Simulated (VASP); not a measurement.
# Ca3GeN (Pm-3m) in VASP: further runs, part 2 of 2

VASP 6.6.1.

### Step 4. Single point, r2SCAN

This run uses another cell than the first one, of 21.53 Å³/atom.

The input, POSCAR:

```
Ca3GeN
1.0
    4.7573000000      0.0000000000      0.0000000000
    0.0000000000      4.7573000000      0.0000000000
    0.0000000000      0.0000000000      4.7573000000
Ca Ge N
3 1 1
Direct
    0.0000000000      0.5000000000      0.5000000000
    0.5000000000      0.0000000000      0.5000000000
    0.5000000000      0.5000000000      0.0000000000
    0.0000000000      0.0000000000      0.0000000000
    0.5000000000      0.5000000000      0.5000000000
```

The input, INCAR.step1:

```
SYSTEM = Ca3GeN
PREC     = Accurate       ! precision mode
ENCUT    = 520            ! plane-wave cutoff, eV
ISMEAR   = 0              ! smearing method
SIGMA    = 0.1            ! smearing width, eV
LREAL    = .False.        ! projectors in reciprocal space
LASPH    = .True.         ! aspherical terms in the spheres
NELM     = 100            ! most SCF steps
NBANDS   = 32             ! bands
GGA      = PE             ! functional
ALGO     = Normal         ! electronic algorithm
EDIFF    = 1E-4           ! SCF threshold, eV
LWAVE    = .True.         ! write WAVECAR
LCHARG   = .False.        ! write CHGCAR
```

The input, INCAR.step2:

```
SYSTEM = Ca3GeN
PREC     = Accurate       ! precision mode
ENCUT    = 520            ! plane-wave cutoff, eV
EDIFF    = 1E-6           ! SCF threshold, eV
ISMEAR   = 0              ! smearing method
SIGMA    = 0.1            ! smearing width, eV
LREAL    = .False.        ! projectors in reciprocal space
LASPH    = .True.         ! aspherical terms in the spheres
NELM     = 100            ! most SCF steps
ALGO     = Normal         ! electronic algorithm
ISIF     = 2              ! what is computed and relaxed
LWAVE    = .False.        ! write WAVECAR
LCHARG   = .True.         ! write CHGCAR
METAGGA  = R2SCAN         ! meta-GGA
LMIXTAU  = .True.       
LELF     = .True.         ! ELF
LVHAR    = .True.       
NBANDS   = 32             ! bands
ISTART   = 1
```

The input, KPOINTS:

```
regular mesh
0
Gamma
  8 8 8
  0 0 0
```

Potentials or basis: VASP PAW PBE potentials, release 64 (Ca_sv, Ge_d, N).

On the command line:

```console
> cat potpaw_PBE.64/Ca_sv/POTCAR potpaw_PBE.64/Ge_d/POTCAR potpaw_PBE.64/N/POTCAR > POTCAR
> cp INCAR.step1 INCAR
> mpirun -np 1 vasp_std > vasp.out
> cp INCAR.step2 INCAR
> mpirun -np 1 vasp_std > vasp.out
```

OUTCAR:

```text
SYSTEM = Ca3GeN
   PREC = Accurate
   ENCUT = 520
   EDIFF = 1E-6
   ISMEAR = 0
   LREAL = .False.
   LASPH = .True.
   NELM = 100
   ISIF = 2
   METAGGA = R2SCAN
   ISTART = 1

 ion  position               nearest neighbor table
   1  0.000  0.500  0.500-   5 2.38   5 2.38
   2  0.500  0.000  0.500-   5 2.38   5 2.38
   3  0.500  0.500  0.000-   5 2.38   5 2.38
   4  0.000  0.000  0.000-
   5  0.500  0.500  0.500-   1 2.38   2 2.38   3 2.38   3 2.38   2 2.38   1 2.38

  LATTYP: Found a simple cubic cell.
 ALAT       =     4.7573000000

  Lattice vectors:

 A1 = (   4.7573000000,   0.0000000000,   0.0000000000)
 A2 = (   0.0000000000,   4.7573000000,   0.0000000000)
 A3 = (   0.0000000000,   0.0000000000,   4.7573000000)

Analysis of symmetry for initial positions (statically):
=====================================================================
 Subroutine PRICEL returns:
 Original cell was already a primitive cell.

 Routine SETGRP: Setting up the symmetry group for a
 simple cubic supercell.

 Subroutine GETGRP returns: Found 48 space group operations
 (whereof 48 operations were pure point group operations)
 out of a pool of 48 trial point group operations.

The static configuration has the point symmetry O_h .

Analysis of symmetry for dynamics (positions and initial velocities):
=====================================================================
 Subroutine PRICEL returns:
 Original cell was already a primitive cell.

 Routine SETGRP: Setting up the symmetry group for a
 simple cubic supercell.

 Subroutine GETGRP returns: Found 48 space group operations
 (whereof 48 operations were pure point group operations)
 out of a pool of 48 trial point group operations.

The dynamic configuration has the point symmetry O_h .

 Subroutine INISYM returns: Found 48 space group operations
[... 116 lines left out ...]
   EMIN   =  10.00;   EMAX   =-10.00  energy-range for DOS
   EFERMI =   0.00;   METHOD = LEGACY
   ISMEAR =     0;   SIGMA  =   0.10  broadening in eV -4-tet -1-fermi 0-gaus
   EFERMI_NEDOS =   21; number of points for ismear=-14 and -15
   IALGO  =     38    algorithm
   IMIX   =      4    mixing-type and parameters
     AMIX     =   0.40;   BMIX     =  1.00
     AMIX_MAG =   1.60;   BMIX_MAG =  1.00
  volume/ion in A,a.u.               =      21.53       145.31
  Fermi-wavevector in a.u.,A,eV,Ry     =   1.259253  2.379643 21.575004  1.585718
  Thomas-Fermi vector in A             =   2.392822
   LORBIT       =      0    0 simple, 1 ext, 2 COOP (PROOUT), +10 PAW based schemes
   METAGGA = R2SCAN    functional components
   LHFCALC =     F    Hartree Fock is set to
   AEXX    =    0.0000 exact exchange contribution
   IVDW    =     0    specifies the selected vdW correction
   LEPSILON=     F    determine dielectric tensor
   LRPA    =     F    only Hartree local field effects (RPA)
 non-spin polarized calculation
 Gauss-broadening in eV      SIGMA  =   0.10
  energy-cutoff  :      520.00
  volume of cell :      107.67
 maximum number of plane-waves:      2945
 NGX is ok and might be reduce to    36
   NGX = 17   NGY = 17   NGZ = 17

 number of electron      48.9999991 magnetization

 Free energy of the ion-electron system (eV)
  ---------------------------------------------------
  ext. energy  EPLUGINS =         0.00000000
  ---------------------------------------------------
  free energy    TOTEN  =       -48.41037762 eV

  energy without entropy =      -48.39130104  energy(sigma->0) =      -48.40083933

 E-fermi :   3.1412     XC(G=0): -10.2361

 val. band max:        3.1029266103   @ k =   0.2500   0.2500   0.1250
 cond. band min:       3.1492856869   @ k =   0.3750   0.2500   0.0000
 fundamental gap:      0.0463590766
 Fermi energy:         3.1411683439

 k-point     1 :       0.0000    0.0000    0.0000
  band No.  band energies     occupation
      1     -38.2483      2.00000
      2     -38.1476      2.00000
      3     -38.1476      2.00000
      4     -20.5058      2.00000
      5     -20.5058      2.00000
      6     -20.5058      2.00000
[... 829 lines left out ...]
     31       8.1155      0.00000
     32       8.5218      0.00000

 [... further k-points ...]
[... 5 lines left out ...]
  --------------------------------------------------------------------------------------
  -------------------------------------------------------------------------------------
  Total        1.2158942      1.2158942      1.2158942      0.0000000      0.0000000      0.0000000
  in kB       18.0935906     18.0935906     18.0935906      0.0000000      0.0000000      0.0000000
  external PRESSURE =      18.0935906 kB  Pullay stress =       0.0000000 kB

 VOLUME and BASIS-vectors are now :
 -----------------------------------------------------------------------------
  energy-cutoff  :      520.00
  volume of cell :      107.67
      direct lattice vectors                 reciprocal lattice vectors
     4.757300000  0.000000000  0.000000000     0.210203267  0.000000000  0.000000000
     0.000000000  4.757300000  0.000000000     0.000000000  0.210203267  0.000000000
     0.000000000  0.000000000  4.757300000     0.000000000  0.000000000  0.210203267

 POSITION                                       TOTAL-FORCE (eV/Angst)
 -----------------------------------------------------------------------------------
      0.00000      2.37865      2.37865         0.000000      0.000000      0.000000
      2.37865      0.00000      2.37865         0.000000      0.000000      0.000000
      2.37865      2.37865      0.00000         0.000000      0.000000      0.000000
      0.00000      0.00000      0.00000         0.000000      0.000000      0.000000
      2.37865      2.37865      2.37865         0.000000      0.000000      0.000000
 -----------------------------------------------------------------------------------
    total drift:                                0.000000      0.000000      0.000000

  FREE ENERGIE OF THE ION-ELECTRON SYSTEM (eV)
  ---------------------------------------------------
  free  energy   TOTEN  =       -48.4103776241 eV

  energy  without entropy=      -48.3913010415  energy(sigma->0) =      -48.40083933
```

Wall time 4.4 min (1 thread of AMD EPYC 9R45 (Zen 5), shared host); peak memory 0.25 GiB.

Results:

| Quantity | Value |
| --- | --- |
| Free energy | -48.4104 eV |
| Pressure | 1.8 GPa |
| Band gap on the k mesh | zero (an odd number of electrons rules out a gap without spin polarisation) |

Caveat: the PAW data sets were made with another functional, which shifts forces and pressure a little.

### Step 5. The runs side by side

| cell | gap on the mesh (eV) | pressure (GPa) |
| --- | --- | --- |
| a = 4.694 Å, 5 atoms | none | 4.7 |
| a = 4.744 Å, 5 atoms | none | 2.4 |
| a = 4.757 Å, 5 atoms | none | 1.8 |

Alike in all rows: task single point; level r2SCAN; potentials or basis VASP PAW PBE potentials, release 64 (Ca_sv, Ge_d, N); no spin polarisation; k mesh 8 × 8 × 8; cutoff (eV) 520; smearing gaussian 0.1 eV.

Caveats: the PAW data sets were made with another functional, which shifts forces and pressure a little; the cell stands under pressure (at least some runs).

Absolute energies hang on the potentials; compare differences alone.

The gap in the log of VASP goes by the Fermi energy; the results here count the filled bands.